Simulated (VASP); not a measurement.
# LuVO4 (I4_1/amd) in VASP: a series of runs

LuVO4 is run at these levels: PBEsol; tasks: single point.

Everything below comes from runs of VASP 6.6.1. Logs are shortened: lines on timing, memory, paths and dates and some standing lists are left out, and cuts for length are marked.

## 1. The cell of the first run

The structure is tetragonal, space group I4_1/amd (No. 141). The conventional cell has a = 6.899 Å, b = 6.899 Å, c = 6.115 Å, α = 90.00°, β = 90.00°, γ = 90.00°. Lu (site symmetry -4m2) has 8 O at 2.19 to 2.37 Å within 2.9 Å. V (site symmetry -4m2) has 4 O at 1.69 Å within 2.3 Å. Within 2.4 Å of O (site symmetry m) lie 1 V at 1.69 Å and 2 Lu at 2.19 to 2.37 Å.

## 2. Single point, PBEsol (12.13 Å³/atom)

File INCAR:

```
SYSTEM = LuVO4
  ALGO = Normal
  EDIFF = 1E-6
  ENCUT = 520
  GGA = PS
  ISIF = 2
  ISMEAR = 0
  LASPH = .True.
  LCHARG = .False.
  LREAL = .False.
  LWAVE = .False.
  NBANDS = 74
  NELM = 60
  PREC = Accurate
  SIGMA = 0.05
```

File KPOINTS:

```
k-points
0
Gamma
  6 6 6
  0 0 0
```

File POSCAR:

```
LuVO4
1.0
   -3.4495165935      3.4495165935      3.0575561011
    3.4495165935     -3.4495165935      3.0575561011
    3.4495165935      3.4495165935     -3.0575561011
Lu V O
2 2 8
Direct
    0.7500000000      0.2500000000      0.5000000000
    0.0000000000      0.0000000000      0.0000000000
    0.5000000000      0.5000000000      0.0000000000
    0.2500000000      0.7500000000      0.5000000000
    0.5120637753      0.3230560571      0.1890077183
    0.0730560571      0.3840483388      0.3109922817
    0.1340483388      0.3230560571      0.8109922817
    0.0730560571      0.7620637753      0.6890077183
    0.2379362247      0.9269439429      0.3109922817
    0.6769439429      0.4879362247      0.8109922817
    0.6159516612      0.9269439429      0.6890077183
    0.6769439429      0.8659516612      0.1890077183
```

Potentials or basis: VASP PAW PBE potentials, release 64 (Lu, V_sv, O).

Run with:

```
cat potpaw_PBE.64/Lu/POTCAR potpaw_PBE.64/V_sv/POTCAR potpaw_PBE.64/O/POTCAR > POTCAR
mpirun -np 1 vasp_std > vasp.out
```

OUTCAR:

```text
SYSTEM = LuVO4
   EDIFF = 1E-6
   ENCUT = 520
   GGA = PS
   ISIF = 2
   ISMEAR = 0
   LASPH = .True.
   LREAL = .False.
   NELM = 60
   PREC = Accurate

 ion  position               nearest neighbor table
   1  0.750  0.250  0.500-   7 2.19  12 2.19  10 2.19   5 2.19   8 2.37   9 2.37   6 2.37  11 2.37
                             4 3.06   4 3.06   2 3.77   2 3.77   2 3.77   2 3.77
   2  0.000  0.000  0.000-   6 2.19  11 2.19   9 2.19   8 2.19   5 2.37  10 2.37  12 2.37   7 2.37
                             3 3.06   3 3.06   1 3.77   1 3.77   1 3.77   1 3.77
   3  0.500  0.500  0.000-   5 1.69  10 1.69   7 1.69  12 1.69   2 3.06   2 3.06
   4  0.250  0.750  0.500-   8 1.69   9 1.69   6 1.69  11 1.69   1 3.06   1 3.06
   5  0.512  0.323  0.189-   3 1.69   1 2.19   2 2.37
   6  0.073  0.384  0.311-   4 1.69   2 2.19   1 2.37
   7  0.134  0.323  0.811-   3 1.69   1 2.19   2 2.37
   8  0.073  0.762  0.689-   4 1.69   2 2.19   1 2.37
   9  0.238  0.927  0.311-   4 1.69   2 2.19   1 2.37
  10  0.677  0.488  0.811-   3 1.69   1 2.19   2 2.37
  11  0.616  0.927  0.689-   4 1.69   2 2.19   1 2.37
  12  0.677  0.866  0.189-   3 1.69   1 2.19   2 2.37

  LATTYP: Found a body centered tetragonal cell.
 ALAT       =     6.8990331870
 C/A-ratio  =     0.8863723418

  Lattice vectors:

 A1 = (  -3.4495165935,   3.4495165935,   3.0575561011)
 A2 = (   3.4495165935,  -3.4495165935,   3.0575561011)
 A3 = (   3.4495165935,   3.4495165935,  -3.0575561011)

Analysis of symmetry for initial positions (statically):
=====================================================================
 Subroutine PRICEL returns:
 Original cell was already a primitive cell.

 Routine SETGRP: Setting up the symmetry group for a
 body centered tetragonal supercell.

 Subroutine GETGRP returns: Found 16 space group operations
 (whereof  8 operations were pure point group operations)
 out of a pool of 16 trial point group operations.

The static configuration has the point symmetry D_2d.
 The point group associated with its full space group is D_4h.

Analysis of symmetry for dynamics (positions and initial velocities):
=====================================================================
 Subroutine PRICEL returns:
 Original cell was already a primitive cell.

 Routine SETGRP: Setting up the symmetry group for a
 body centered tetragonal supercell.

 Subroutine GETGRP returns: Found 16 space group operations
 (whereof  8 operations were pure point group operations)
 out of a pool of 16 trial point group operations.

The dynamic configuration has the point symmetry D_2d.
 The point group associated with its full space group is D_4h.

 Subroutine INISYM returns: Found 16 space group operations
 (whereof  8 operations are pure point group operations),
 and found     1 'primitive' translations

----------------------------------------------------------------------------------------

                                     Primitive cell

  volume of cell :     145.5295

  direct lattice vectors                    reciprocal lattice vectors
    -3.449516593  3.449516593  3.057556101     0.000000000  0.144947846  0.163529297
     3.449516593 -3.449516593  3.057556101     0.144947846  0.000000000  0.163529297
     3.449516593  3.449516593 -3.057556101     0.144947846  0.144947846  0.000000000

  length of vectors
     5.757341293  5.757341293  5.757341293     0.218521644  0.218521644  0.204987210

  position of ions in fractional coordinates (direct lattice)
     0.750000000  0.250000000  0.500000000
     0.000000000  0.000000000  0.000000000
     0.500000000  0.500000000  0.000000000
     0.250000000  0.750000000  0.500000000
     0.512063775  0.323056057  0.189007718
     0.073056057  0.384048339  0.310992282
     0.134048339  0.323056057  0.810992282
     0.073056057  0.762063775  0.689007718
     0.237936225  0.926943943  0.310992282
     0.676943943  0.487936225  0.810992282
     0.615951661  0.926943943  0.689007718
     0.676943943  0.865951661  0.189007718

  ion indices of the primitive-cell ions
   primitive index   ion index
                 1           1
                 2           2
                 3           3
                 4           4
                 5           5
                 6           6
                 7           7
                 8           8
                 9           9
                10          10
                11          11
                12          12

----------------------------------------------------------------------------------------

 KPOINTS: k-points

Automatic generation of k-mesh.
 Grid dimensions read from file:
 generate k-points for:    6    6    6

 Generating k-lattice:

  Cartesian coordinates                     Fractional coordinates (reciprocal lattice)
     0.000000000  0.024157974  0.027254883     0.166666667  0.000000000  0.000000000
     0.024157974  0.000000000  0.027254883     0.000000000  0.166666667  0.000000000
     0.024157974  0.024157974  0.000000000     0.000000000  0.000000000  0.166666667

  Length of vectors
     0.036420274  0.036420274  0.034164535

  Shift w.r.t. Gamma in fractional coordinates (k-lattice)
     0.000000000  0.000000000  0.000000000

 Subroutine IBZKPT returns following result:
 ===========================================

 Found     30 irreducible k-points:

 Following reciprocal coordinates:
            Coordinates               Weight
  0.000000  0.000000  0.000000      1.000000
  0.166667  0.000000 -0.000000      8.000000
  0.333333  0.000000 -0.000000      8.000000
  0.500000 -0.000000  0.000000      4.000000
  0.166667  0.166667 -0.000000      8.000000
  0.333333  0.166667 -0.000000     16.000000
[... 16 lines left out ...]
 -0.333333 -0.333333  0.166667      8.000000
 -0.166667 -0.333333  0.166667      8.000000
 [... further k-points ...]
   k-points           NKPTS =     30   k-points in BZ     NKDIM =     30   number of bands    NBANDS=     74
   number of dos      NEDOS =    301   number of ions     NIONS =     12
   total plane-waves  NPLWV = 110592
   dimension x,y,z NGX =    48 NGY =   48 NGZ =   48
   dimension x,y,z NGXF=    96 NGYF=   96 NGZF=   96
   ions per type =               2   2   8
   NGX,Y,Z   is equivalent  to a cutoff of  13.86, 13.86, 13.86 a.u.
   NGXF,Y,Z  is equivalent  to a cutoff of  27.72, 27.72, 27.72 a.u.
 SYSTEM =  LuVO4
   PREC   = accura    normal or accurate (medium, high low for compatibility)
   ISTART =      0    job   : 0-new  1-cont  2-samecut
   ICHARG =      2    charge: 1-file 2-atom 10-const
   ISPIN  =      1    spin polarized calculation?
   LNONCOLLINEAR =      F non collinear calculations
   LSORBIT =      F    spin-orbit coupling
   LASPH  =      T    aspherical Exc in radial PAW
   ENCUT  =  520.0 eV  38.22 Ry    6.18 a.u.  10.70 10.70 10.70*2*pi/ulx,y,z
   NELM   =     60;   NELMIN=  2; NELMDL= -5     # of ELM steps
   EDIFF  = 0.1E-05   stopping-criterion for ELM
   LREAL  =      F    real-space projection
   EDIFFG = 0.1E-04   stopping-criterion for IOM
   NSW    =      0    number of steps for IOM
   IBRION =     -1    ionic relax: 0-MD 1-quasi-New 2-CG
   NFREE  =      0    steps in history (QN), initial steepest desc. (CG)
   ISIF   =      2    stress and relaxation
   ISYM   =      2    0-nonsym 1-usesym 2-fastsym
   POTIM  = 0.5000    time-step for ionic-motion
   TEBEG  =    0.0;   TEEND  =   0.0 temperature during run
   PSTRESS=    0.0 pullay stress
   NELECT =     124.0000    total number of electrons
   NUPDOWN=      -1.0000    fix difference up-down
   EMIN   =  10.00;   EMAX   =-10.00  energy-range for DOS
   EFERMI =   0.00;   METHOD = LEGACY
   ISMEAR =     0;   SIGMA  =   0.05  broadening in eV -4-tet -1-fermi 0-gaus
   EFERMI_NEDOS =   21; number of points for ismear=-14 and -15
   IALGO  =     38    algorithm
   IMIX   =      4    mixing-type and parameters
     AMIX     =   0.40;   BMIX     =  1.00
     AMIX_MAG =   1.60;   BMIX_MAG =  1.00
  volume/ion in A,a.u.               =      12.13        81.84
  Fermi-wavevector in a.u.,A,eV,Ry     =   1.552024  2.932900 32.773420  2.408778
  Thomas-Fermi vector in A             =   2.656459
   LORBIT       =      0    0 simple, 1 ext, 2 COOP (PROOUT), +10 PAW based schemes
   GGA     = PS    functional components
   LHFCALC =     F    Hartree Fock is set to
   AEXX    =    0.0000 exact exchange contribution
   IVDW    =     0    specifies the selected vdW correction
   LEPSILON=     F    determine dielectric tensor
   LRPA    =     F    only Hartree local field effects (RPA)
 non-spin polarized calculation
 Gauss-broadening in eV      SIGMA  =   0.05
  energy-cutoff  :      520.00
  volume of cell :      145.53
 maximum number of plane-waves:      3935
 NGX is ok and might be reduce to    48
   NGX = 21   NGY = 21   NGZ = 21

 number of electron     124.0000016 magnetization

 Free energy of the ion-electron system (eV)
  ---------------------------------------------------
  ext. energy  EPLUGINS =         0.00000000
  ---------------------------------------------------
  free energy    TOTEN  =      -106.90852186 eV

  energy without entropy =     -106.90852186  energy(sigma->0) =     -106.90852186

 E-fermi :   1.7268     XC(G=0): -11.2616

 val. band max:        1.3626657304   @ k =   0.0000   0.0000   0.0000
 cond. band min:       4.2973897523   @ k =   0.0000   0.0000   0.0000
 fundamental gap:      2.9347240219
 Fermi energy:         1.7267620590

 k-point     1 :       0.0000    0.0000    0.0000
  band No.  band energies     occupation
      1     -61.9093      2.00000
      2     -61.9082      2.00000
      3     -51.3659      2.00000
      4     -51.3574      2.00000
      5     -36.1792      2.00000
      6     -36.1789      2.00000
[... 66 lines left out ...]
     73       7.7377      0.00000
     74       9.4971      0.00000

 k-point     2 :       0.1667    0.0000   -0.0000
  band No.  band energies     occupation
      1     -61.9092      2.00000
      2     -61.9083      2.00000
      3     -51.3655      2.00000
      4     -51.3579      2.00000
      5     -36.1788      2.00000
      6     -36.1786      2.00000
[... 66 lines left out ...]
     73       8.1274      0.00000
     74       9.5194      0.00000

 k-point     3 :       0.3333    0.0000   -0.0000
  band No.  band energies     occupation
      1     -61.9091      2.00000
      2     -61.9084      2.00000
      3     -51.3645      2.00000
      4     -51.3589      2.00000
      5     -36.1781      2.00000
      6     -36.1779      2.00000
[... 1606 lines left out ...]
     73       9.2778      0.00000
     74       9.5926      0.00000

 k-point    24 :      -0.1667   -0.3333    0.1667
  band No.  band energies     occupation
      1     -61.9091      2.00000
      2     -61.9084      2.00000
      3     -51.3645      2.00000
      4     -51.3589      2.00000
      5     -36.1777      2.00000
      6     -36.1776      2.00000
[... 66 lines left out ...]
     73       9.2302      0.00000
     74       9.6208      0.00000

 [... further k-points ...]

------------------------ aborting loop because EDIFF is reached ----------------------------------------

  FORCE on cell =-STRESS in cart. coord.  units (eV):
  Direction    XX          YY          ZZ          XY          YZ          ZX
  --------------------------------------------------------------------------------------
  -------------------------------------------------------------------------------------
  Total        7.0496690      7.0496690      7.1413253      0.0000000     -0.0000000      0.0000000
  in kB       77.6119157     77.6119157     78.6209883      0.0000000     -0.0000000      0.0000000
  external PRESSURE =      77.9482732 kB  Pullay stress =       0.0000000 kB

 VOLUME and BASIS-vectors are now :
 -----------------------------------------------------------------------------
  energy-cutoff  :      520.00
  volume of cell :      145.53
      direct lattice vectors                 reciprocal lattice vectors
    -3.449516593  3.449516593  3.057556101     0.000000000  0.144947846  0.163529297
     3.449516593 -3.449516593  3.057556101     0.144947846  0.000000000  0.163529297
     3.449516593  3.449516593 -3.057556101     0.144947846  0.144947846  0.000000000

 POSITION                                       TOTAL-FORCE (eV/Angst)
 -----------------------------------------------------------------------------------
      0.00000      3.44952      1.52878        -0.000000      0.000000      0.000000
      0.00000      0.00000      0.00000        -0.000000      0.000000      0.000000
      0.00000      0.00000      3.05756        -0.000000      0.000000      0.000000
      3.44952      0.00000      1.52878        -0.000000      0.000000      0.000000
      0.00000      1.30397      1.97552         0.000000      0.083212     -0.061601
      2.14555      0.00000      0.44675        -0.083212      0.000000     -0.061601
      3.44952      2.14555     -1.08203         0.000000     -0.083212     -0.061601
      4.75349      0.00000      0.44675         0.083212      0.000000     -0.061601
      3.44952     -1.30397      2.61081        -0.000000     -0.083212      0.061601
      2.14555      3.44952      1.08203        -0.083212      0.000000      0.061601
      3.44952      1.30397      2.61081        -0.000000      0.083212      0.061601
      1.30397      0.00000      4.13959         0.083212      0.000000      0.061601
 -----------------------------------------------------------------------------------
    total drift:                                0.000000     -0.000000     -0.000000

  FREE ENERGIE OF THE ION-ELECTRON SYSTEM (eV)
  ---------------------------------------------------
  free  energy   TOTEN  =      -106.9085218596 eV

  energy  without entropy=     -106.9085218596  energy(sigma->0) =     -106.90852186
```

It took 13 min on 1 thread of Intel Xeon 8259CL, shared host; peak memory 0.5 GiB.

What came out:

```yaml
Free_energy: -106.9085 eV
Pressure: 7.8 GPa
Largest_force: 0.104 eV/Å
Band_gap_on_the_k_mesh: 2.93 eV
```

Forces on the atoms (eV/Å):
```
Lu   0.000  0.000  0.000
Lu   0.000  0.000  0.000
V    0.000  0.000  0.000
V    0.000  0.000  0.000
O    0.000  0.083 -0.062
O   -0.083  0.000 -0.062
O    0.000 -0.083 -0.062
O    0.083  0.000 -0.062
O    0.000 -0.083  0.062
O   -0.083  0.000  0.062
O    0.000  0.083  0.062
O    0.083  0.000  0.062
```

Stress tensor (GPa, compression positive):
```
7.76 0.00 0.00
0.00 7.76 0.00
0.00 0.00 7.86
```

Caveat: the cell stands under pressure; the PAW data sets were made with another functional, which shifts forces and pressure a little; spin-orbit coupling is left out, which moves the levels of the heavy elements. A hybrid or GW would open this gap; PBEsol tends to underestimate it.

[end of part 1 of 2]
